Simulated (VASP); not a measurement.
# CaZn (Pm-3m) in VASP: notebook

The runs below take CaZn through single point, with r2SCAN.

All numbers are computed with VASP 6.6.1; they aren't measurements. Logs are shortened: lines on timing, memory, paths and dates and some standing lists are left out, and cuts for length are marked.

## 1. The cell of the first run

It takes space group Pm-3m (No. 221, cubic). The conventional cell has a = 3.578 Å, b = 3.578 Å, c = 3.578 Å, α = 90.00°, β = 90.00°, γ = 90.00°. Within 4.1 Å of Ca (site symmetry m-3m) lie 8 Zn at 3.10 Å and 6 Ca at 3.58 Å. Zn (site symmetry m-3m) has 8 Ca at 3.10 Å and 6 Zn at 3.58 Å within 4.1 Å.

## 2. Single point, r2SCAN (22.91 Å³/atom)

File POSCAR:

```
CaZn
1.0
    3.5783207140      0.0000000000      0.0000000000
    0.0000000000      3.5783207140      0.0000000000
    0.0000000000      0.0000000000      3.5783207140
Ca Zn
1 1
Direct
    0.0000000000      0.0000000000      0.0000000000
    0.5000000000      0.5000000000      0.5000000000
```

File INCAR.step1:

```
PREC = Accurate
ENCUT = 520
ISMEAR = 0
SIGMA = 0.1
LREAL = F
LASPH = T
NELM = 60
NBANDS = 18
GGA = PE
ALGO = Normal
EDIFF = 1E-4
LWAVE = T
LCHARG = F
```

File INCAR.step2:

```
PREC = Accurate
ENCUT = 520
EDIFF = 1E-7
ISMEAR = 0
SIGMA = 0.1
LREAL = F
LASPH = T
NELM = 60
ALGO = Normal
ISIF = 2
LWAVE = F
LCHARG = F
METAGGA = R2SCAN
LMIXTAU = T
NBANDS = 18
ISTART = 1
```

File KPOINTS:

```
Automatic mesh
0
Gamma
  12 12 12
```

Potentials or basis: VASP PAW PBE potentials, release 64 (Ca_sv, Zn).

On the command line:

```
> cat potpaw_PBE.64/Ca_sv/POTCAR potpaw_PBE.64/Zn/POTCAR > POTCAR
> cp INCAR.step1 INCAR
> mpirun -np 1 vasp_std > vasp.out
> cp INCAR.step2 INCAR
> mpirun -np 1 vasp_std > vasp.out
```

OUTCAR:

```text
PREC = Accurate
   ENCUT = 520
   EDIFF = 1E-7
   ISMEAR = 0
   LREAL = F
   LASPH = T
   NELM = 60
   ISIF = 2
   METAGGA = R2SCAN
   ISTART = 1

 ion  position               nearest neighbor table
   1  0.000  0.000  0.000-   2 3.10   2 3.10   2 3.10   2 3.10   2 3.10   2 3.10   2 3.10   2 3.10

   2  0.500  0.500  0.500-   1 3.10   1 3.10   1 3.10   1 3.10   1 3.10   1 3.10   1 3.10   1 3.10

  LATTYP: Found a simple cubic cell.
 ALAT       =     3.5783207140

  Lattice vectors:

 A1 = (   3.5783207140,   0.0000000000,   0.0000000000)
 A2 = (   0.0000000000,   3.5783207140,   0.0000000000)
 A3 = (   0.0000000000,   0.0000000000,   3.5783207140)

Analysis of symmetry for initial positions (statically):
=====================================================================
 Subroutine PRICEL returns:
 Original cell was already a primitive cell.

 Routine SETGRP: Setting up the symmetry group for a
 simple cubic supercell.

 Subroutine GETGRP returns: Found 48 space group operations
 (whereof 48 operations were pure point group operations)
 out of a pool of 48 trial point group operations.

The static configuration has the point symmetry O_h .

Analysis of symmetry for dynamics (positions and initial velocities):
=====================================================================
 Subroutine PRICEL returns:
 Original cell was already a primitive cell.

 Routine SETGRP: Setting up the symmetry group for a
 simple cubic supercell.

 Subroutine GETGRP returns: Found 48 space group operations
 (whereof 48 operations were pure point group operations)
 out of a pool of 48 trial point group operations.

The dynamic configuration has the point symmetry O_h .

 Subroutine INISYM returns: Found 48 space group operations
 (whereof 48 operations are pure point group operations),
 and found     1 'primitive' translations

----------------------------------------------------------------------------------------

                                     Primitive cell

  volume of cell :      45.8182

  direct lattice vectors                    reciprocal lattice vectors
     3.578320714  0.000000000  0.000000000     0.279460697  0.000000000  0.000000000
     0.000000000  3.578320714  0.000000000     0.000000000  0.279460697  0.000000000
     0.000000000  0.000000000  3.578320714     0.000000000  0.000000000  0.279460697

  length of vectors
     3.578320714  3.578320714  3.578320714     0.279460697  0.279460697  0.279460697

  position of ions in fractional coordinates (direct lattice)
     0.000000000  0.000000000  0.000000000
     0.500000000  0.500000000  0.500000000

  ion indices of the primitive-cell ions
   primitive index   ion index
                 1           1
                 2           2

----------------------------------------------------------------------------------------

 KPOINTS: Automatic mesh

Automatic generation of k-mesh.
 Grid dimensions read from file:
 generate k-points for:   12   12   12

 Generating k-lattice:

  Cartesian coordinates                     Fractional coordinates (reciprocal lattice)
     0.023288391  0.000000000  0.000000000     0.083333333  0.000000000  0.000000000
     0.000000000  0.023288391  0.000000000     0.000000000  0.083333333  0.000000000
     0.000000000  0.000000000  0.023288391     0.000000000  0.000000000  0.083333333

  Length of vectors
     0.023288391  0.023288391  0.023288391

  Shift w.r.t. Gamma in fractional coordinates (k-lattice)
     0.000000000  0.000000000  0.000000000

 Subroutine IBZKPT returns following result:
 ===========================================

 Found     84 irreducible k-points:

 Following reciprocal coordinates:
            Coordinates               Weight
  0.000000  0.000000  0.000000      1.000000
  0.083333  0.000000  0.000000      6.000000
  0.166667  0.000000  0.000000      6.000000
  0.250000  0.000000  0.000000      6.000000
  0.333333  0.000000  0.000000      6.000000
  0.416667  0.000000  0.000000      6.000000
[... 16 lines left out ...]
  0.333333  0.333333  0.000000     12.000000
  0.416667  0.333333  0.000000     24.000000
 [... further k-points ...]
   k-points           NKPTS =     84   k-points in BZ     NKDIM =     84   number of bands    NBANDS=     18
   number of dos      NEDOS =    301   number of ions     NIONS =      2
   total plane-waves  NPLWV =  21952
   dimension x,y,z NGX =    28 NGY =   28 NGZ =   28
   dimension x,y,z NGXF=    56 NGYF=   56 NGZF=   56
   ions per type =               1   1
   NGX,Y,Z   is equivalent  to a cutoff of  13.01, 13.01, 13.01 a.u.
   NGXF,Y,Z  is equivalent  to a cutoff of  26.02, 26.02, 26.02 a.u.
 SYSTEM =  unknown system
   PREC   = accura    normal or accurate (medium, high low for compatibility)
   ISTART =      1    job   : 0-new  1-cont  2-samecut
   ICHARG =      0    charge: 1-file 2-atom 10-const
   ISPIN  =      1    spin polarized calculation?
   LNONCOLLINEAR =      F non collinear calculations
   LSORBIT =      F    spin-orbit coupling
   LASPH  =      T    aspherical Exc in radial PAW
   ENCUT  =  520.0 eV  38.22 Ry    6.18 a.u.   6.65  6.65  6.65*2*pi/ulx,y,z
   NELM   =     60;   NELMIN=  2; NELMDL=  0     # of ELM steps
   EDIFF  = 0.1E-06   stopping-criterion for ELM
   LREAL  =      F    real-space projection
   EDIFFG = 0.1E-05   stopping-criterion for IOM
   NSW    =      0    number of steps for IOM
   IBRION =     -1    ionic relax: 0-MD 1-quasi-New 2-CG
   NFREE  =      0    steps in history (QN), initial steepest desc. (CG)
   ISIF   =      2    stress and relaxation
   ISYM   =      2    0-nonsym 1-usesym 2-fastsym
   POTIM  = 0.5000    time-step for ionic-motion
   TEBEG  =    0.0;   TEEND  =   0.0 temperature during run
   PSTRESS=    0.0 pullay stress
   NELECT =      22.0000    total number of electrons
   NUPDOWN=      -1.0000    fix difference up-down
   EMIN   =  10.00;   EMAX   =-10.00  energy-range for DOS
   EFERMI =   0.00;   METHOD = LEGACY
   ISMEAR =     0;   SIGMA  =   0.10  broadening in eV -4-tet -1-fermi 0-gaus
   EFERMI_NEDOS =   21; number of points for ismear=-14 and -15
   IALGO  =     38    algorithm
   IMIX   =      4    mixing-type and parameters
     AMIX     =   0.40;   BMIX     =  1.00
     AMIX_MAG =   1.60;   BMIX_MAG =  1.00
  volume/ion in A,a.u.               =      22.91       154.60
  Fermi-wavevector in a.u.,A,eV,Ry     =   1.281946  2.422527 22.359624  1.643386
  Thomas-Fermi vector in A             =   2.414286
   LORBIT       =      0    0 simple, 1 ext, 2 COOP (PROOUT), +10 PAW based schemes
   METAGGA = R2SCAN    functional components
   LHFCALC =     F    Hartree Fock is set to
   AEXX    =    0.0000 exact exchange contribution
   IVDW    =     0    specifies the selected vdW correction
   LEPSILON=     F    determine dielectric tensor
   LRPA    =     F    only Hartree local field effects (RPA)
 non-spin polarized calculation
 Gauss-broadening in eV      SIGMA  =   0.10
  energy-cutoff  :      520.00
  volume of cell :       45.82
 maximum number of plane-waves:      1253
 NGX is ok and might be reduce to    28
   NGX = 13   NGY = 13   NGZ = 13

 number of electron      21.9999988 magnetization

 Free energy of the ion-electron system (eV)
  ---------------------------------------------------
  ext. energy  EPLUGINS =         0.00000000
  ---------------------------------------------------
  free energy    TOTEN  =       -16.36362825 eV

  energy without entropy =      -16.35778656  energy(sigma->0) =      -16.36070741

 E-fermi :   2.8460     XC(G=0): -10.4312

 val. band max:        2.8126927884   @ k =   0.2500   0.0000   0.0000
 cond. band min:       2.8719413559   @ k =   0.2500   0.0833   0.0000
 fundamental gap:      0.0592485675
 Fermi energy:         2.8459934463

 k-point     1 :       0.0000    0.0000    0.0000
  band No.  band energies     occupation
      1     -39.8247      2.00000
      2     -19.9006      2.00000
      3     -19.9006      2.00000
      4     -19.9006      2.00000
      5      -4.5923      2.00000
      6      -4.5923      2.00000
[... 10 lines left out ...]
     17       8.1672      0.00000
     18       8.1672      0.00000

 k-point     2 :       0.0833    0.0000    0.0000
  band No.  band energies     occupation
      1     -39.8236      2.00000
      2     -19.9150      2.00000
      3     -19.8993      2.00000
      4     -19.8993      2.00000
      5      -4.5895      2.00000
      6      -4.5814      2.00000
[... 10 lines left out ...]
     17       8.7677      0.00000
     18       8.7677      0.00000

 k-point     3 :       0.1667    0.0000    0.0000
  band No.  band energies     occupation
      1     -39.8207      2.00000
      2     -19.9542      2.00000
      3     -19.8959      2.00000
      4     -19.8959      2.00000
      5      -4.5818      2.00000
      6      -4.5544      2.00000
[... 10 lines left out ...]
     17       9.5602      0.00000
     18       9.5602      0.00000

 k-point     4 :       0.2500    0.0000    0.0000
  band No.  band energies     occupation
      1     -39.8167      2.00000
      2     -20.0071      2.00000
      3     -19.8912      2.00000
      4     -19.8912      2.00000
      5      -4.5714      2.00000
      6      -4.5204      2.00000
[... 375 lines left out ...]
      4     -19.8720      2.00000
      5      -4.5282      2.00000
      6      -4.5174      2.00000
[... 10 lines left out ...]
     17      10.2550      0.00000
     18      11.1791      0.00000

 k-point    23 :       0.3333    0.3333    0.0000
  band No.  band energies     occupation
      1     -39.8011      2.00000
      2     -20.0389      2.00000
      3     -20.0313      2.00000
      4     -19.8720      2.00000
      5      -4.5307      2.00000
      6      -4.5249      2.00000
[... 10 lines left out ...]
     17       9.4879      0.00000
     18      11.4919      0.00000

 k-point    24 :       0.4167    0.3333    0.0000
  band No.  band energies     occupation
      1     -39.7983      2.00000
      2     -20.0708      2.00000
      3     -20.0290      2.00000
      4     -19.8684      2.00000
      5      -4.5452      2.00000
      6      -4.5280      2.00000
[... 10 lines left out ...]
     17       9.6828      0.00000
     18      10.9334      0.00000

 [... further k-points ...]

------------------------ aborting loop because EDIFF is reached ----------------------------------------

  FORCE on cell =-STRESS in cart. coord.  units (eV):
  Direction    XX          YY          ZZ          XY          YZ          ZX
  --------------------------------------------------------------------------------------
  -------------------------------------------------------------------------------------
  Total        0.8033272      0.8033272      0.8033272     -0.0000000      0.0000000      0.0000000
  in kB       28.0908767     28.0908767     28.0908767     -0.0000000      0.0000000      0.0000000
  external PRESSURE =      28.0908767 kB  Pullay stress =       0.0000000 kB

 VOLUME and BASIS-vectors are now :
 -----------------------------------------------------------------------------
  energy-cutoff  :      520.00
  volume of cell :       45.82
      direct lattice vectors                 reciprocal lattice vectors
     3.578320714  0.000000000  0.000000000     0.279460697  0.000000000  0.000000000
     0.000000000  3.578320714  0.000000000     0.000000000  0.279460697  0.000000000
     0.000000000  0.000000000  3.578320714     0.000000000  0.000000000  0.279460697

 POSITION                                       TOTAL-FORCE (eV/Angst)
 -----------------------------------------------------------------------------------
      0.00000      0.00000      0.00000         0.000000      0.000000      0.000000
      1.78916      1.78916      1.78916         0.000000      0.000000      0.000000
 -----------------------------------------------------------------------------------
    total drift:                                0.000000      0.000000      0.000000

  FREE ENERGIE OF THE ION-ELECTRON SYSTEM (eV)
  ---------------------------------------------------
  free  energy   TOTEN  =       -16.3636282509 eV

  energy  without entropy=      -16.3577865647  energy(sigma->0) =      -16.36070741
```

Run time: 1.8 min. Hardware: 1 thread of Intel Xeon 6975P-C (Granite Rapids), shared host; peak memory 0.21 GiB.

Results:

```yaml
Free_energy: -16.3636 eV
Pressure: 2.8 GPa
Band_gap_on_the_k_mesh: zero (bands 11 and 12 overlap by 2.63 eV)
```

Caveat: the PAW data sets were made with another functional, which shifts forces and pressure a little.

## 3. Single point, r2SCAN (23.64 Å³/atom)

This run uses another cell than the first one, of 23.64 Å³/atom.

File POSCAR:

```
CaZn
1.0
    3.6159900160      0.0000000000      0.0000000000
    0.0000000000      3.6159900160      0.0000000000
    0.0000000000      0.0000000000      3.6159900160
Ca Zn
1 1
Direct
    0.0000000000      0.0000000000      0.0000000000
    0.5000000000      0.5000000000      0.5000000000
```

File INCAR.step1:

```
ALGO = Normal ; EDIFF = 1E-4
ENCUT = 520 ; GGA = PE
ISMEAR = 0 ; LASPH = T
LCHARG = F ; LREAL = F
LWAVE = T ; NBANDS = 18
NELM = 80 ; PREC = Accurate
SIGMA = 0.1
```

File INCAR.step2:

```
ALGO = Normal ; EDIFF = 1E-7
ENCUT = 520 ; ISIF = 2
ISMEAR = 0 ; ISTART = 1
LASPH = T ; LCHARG = T
LELF = T ; LMIXTAU = T
LREAL = F ; LVHAR = T
LWAVE = F ; METAGGA = R2SCAN
NBANDS = 18 ; NELM = 80
PREC = Accurate ; SIGMA = 0.1
```

File KPOINTS:

```
k-points
0
Gamma
  12 12 12
```

Potentials or basis: VASP PAW PBE potentials, release 64 (Ca_sv, Zn).

On the command line:

```
> cat potpaw_PBE.64/Ca_sv/POTCAR potpaw_PBE.64/Zn/POTCAR > POTCAR
> cp INCAR.step1 INCAR
> mpirun -np 1 vasp_std > vasp.out
> cp INCAR.step2 INCAR
> mpirun -np 1 vasp_std > vasp.out
```

OUTCAR:

```text
EDIFF = 1E-7
   ENCUT = 520
   ISIF = 2
   ISMEAR = 0
   ISTART = 1
   LASPH = T
   LREAL = F
   METAGGA = R2SCAN
   NELM = 80
   PREC = Accurate

 ion  position               nearest neighbor table
   1  0.000  0.000  0.000-
   2  0.500  0.500  0.500-

  LATTYP: Found a simple cubic cell.
 ALAT       =     3.6159900160

  Lattice vectors:

 A1 = (   3.6159900160,   0.0000000000,   0.0000000000)
 A2 = (   0.0000000000,   3.6159900160,   0.0000000000)
 A3 = (   0.0000000000,   0.0000000000,   3.6159900160)

Analysis of symmetry for initial positions (statically):
=====================================================================
 Subroutine PRICEL returns:
 Original cell was already a primitive cell.

 Routine SETGRP: Setting up the symmetry group for a
 simple cubic supercell.

 Subroutine GETGRP returns: Found 48 space group operations
 (whereof 48 operations were pure point group operations)
 out of a pool of 48 trial point group operations.

[... 157 lines left out ...]
  ext. energy  EPLUGINS =         0.00000000
  ---------------------------------------------------
  free energy    TOTEN  =       -16.38282797 eV

  energy without entropy =      -16.37685738  energy(sigma->0) =      -16.37984268

 E-fermi :   2.6916     XC(G=0): -10.2892

 val. band max:        2.6680443548   @ k =   0.3333   0.3333   0.2500
 cond. band min:       2.7016738731   @ k =   0.2500   0.0833   0.0000
 fundamental gap:      0.0336295184
 Fermi energy:         2.6916099623

 k-point     1 :       0.0000    0.0000    0.0000
  band No.  band energies     occupation
      1     -40.0682      2.00000
      2     -20.1452      2.00000
      3     -20.1452      2.00000
      4     -20.1452      2.00000
      5      -4.7035      2.00000
      6      -4.7035      2.00000
[... 481 lines left out ...]
      5      -4.6608      2.00000
      6      -4.6427      2.00000
[... 10 lines left out ...]
     17       9.3132      0.00000
     18      10.5449      0.00000

 [... further k-points ...]

------------------------ aborting loop because EDIFF is reached ----------------------------------------

  FORCE on cell =-STRESS in cart. coord.  units (eV):
  Direction    XX          YY          ZZ          XY          YZ          ZX
  --------------------------------------------------------------------------------------
  -------------------------------------------------------------------------------------
  Total        0.4140009      0.4140009      0.4140009      0.0000000      0.0000000     -0.0000000
  in kB       14.0291111     14.0291111     14.0291111      0.0000000      0.0000000     -0.0000000
  external PRESSURE =      14.0291111 kB  Pullay stress =       0.0000000 kB

 VOLUME and BASIS-vectors are now :
 -----------------------------------------------------------------------------
  energy-cutoff  :      520.00
  volume of cell :       47.28
      direct lattice vectors                 reciprocal lattice vectors
     3.615990016  0.000000000  0.000000000     0.276549436  0.000000000  0.000000000
     0.000000000  3.615990016  0.000000000     0.000000000  0.276549436  0.000000000
     0.000000000  0.000000000  3.615990016     0.000000000  0.000000000  0.276549436

 POSITION                                       TOTAL-FORCE (eV/Angst)
 -----------------------------------------------------------------------------------
      0.00000      0.00000      0.00000         0.000000      0.000000      0.000000
      1.80800      1.80800      1.80800         0.000000      0.000000      0.000000
 -----------------------------------------------------------------------------------
    total drift:                                0.000000      0.000000      0.000000

  FREE ENERGIE OF THE ION-ELECTRON SYSTEM (eV)
  ---------------------------------------------------
  free  energy   TOTEN  =       -16.3828279742 eV

  energy  without entropy=      -16.3768573779  energy(sigma->0) =      -16.37984268
```

OSZICAR.step1:

```text
N       E                     dE             d eps       ncg     rms          rms(c)
DAV:   1     0.141694027089E+03    0.14169E+03   -0.11167E+04  3024   0.144E+03
DAV:   2     0.178045524144E+01   -0.13991E+03   -0.13708E+03  3158   0.308E+02
DAV:   3    -0.356038204508E+01   -0.53408E+01   -0.52960E+01  3744   0.676E+01
DAV:   4    -0.373456798446E+01   -0.17419E+00   -0.17361E+00  4284   0.856E+00
DAV:   5    -0.373694344372E+01   -0.23755E-02   -0.23745E-02  3706   0.952E-01    0.338E+00
DAV:   6    -0.352494012979E+01    0.21200E+00   -0.13028E+00  3656   0.148E+01    0.213E+00
DAV:   7    -0.350891817127E+01    0.16022E-01   -0.96497E-02  3418   0.381E+00    0.111E+00
DAV:   8    -0.350526850882E+01    0.36497E-02   -0.13775E-02  3544   0.110E+00    0.143E-01
DAV:   9    -0.350494553772E+01    0.32297E-03   -0.14872E-03  4168   0.414E-01    0.296E-02
DAV:  10    -0.350494774858E+01   -0.22109E-05   -0.21178E-04  3144   0.115E-01
   1 F= -.35049477E+01 E0= -.35016663E+01  d E =-.656293E-02
```

Run time: 97 s. Hardware: 1 thread of Intel Xeon 6975P-C (Granite Rapids), shared host; peak memory 0.21 GiB.

Results:

| Property | Result |
| --- | --- |
| Free energy | -16.3828 eV |
| Pressure | 1.4 GPa |
| Band gap on the k mesh | zero (bands 11 and 12 overlap by 2.57 eV) |

Levels at points of the mesh, in eV from the Fermi level:
```
           k point  band 8  band 9  band 10  band 11  band 12  band 13  band 14  band 15
(0.00, 0.00, 0.00)   -7.21   -7.21    -6.94     1.77     1.77     4.89     4.89     4.89
(0.50, 0.00, 0.00)   -7.26   -7.20    -4.41    -2.76     2.38     2.77     2.77     5.31
(0.50, 0.50, 0.00)   -7.28   -7.11    -3.41    -0.35    -0.35     1.65     4.11     4.11
(0.50, 0.50, 0.50)   -7.11   -7.11    -0.80    -0.80    -0.80    -0.35     5.23     5.23
```

Caveat: the PAW data sets were made with another functional, which shifts forces and pressure a little.
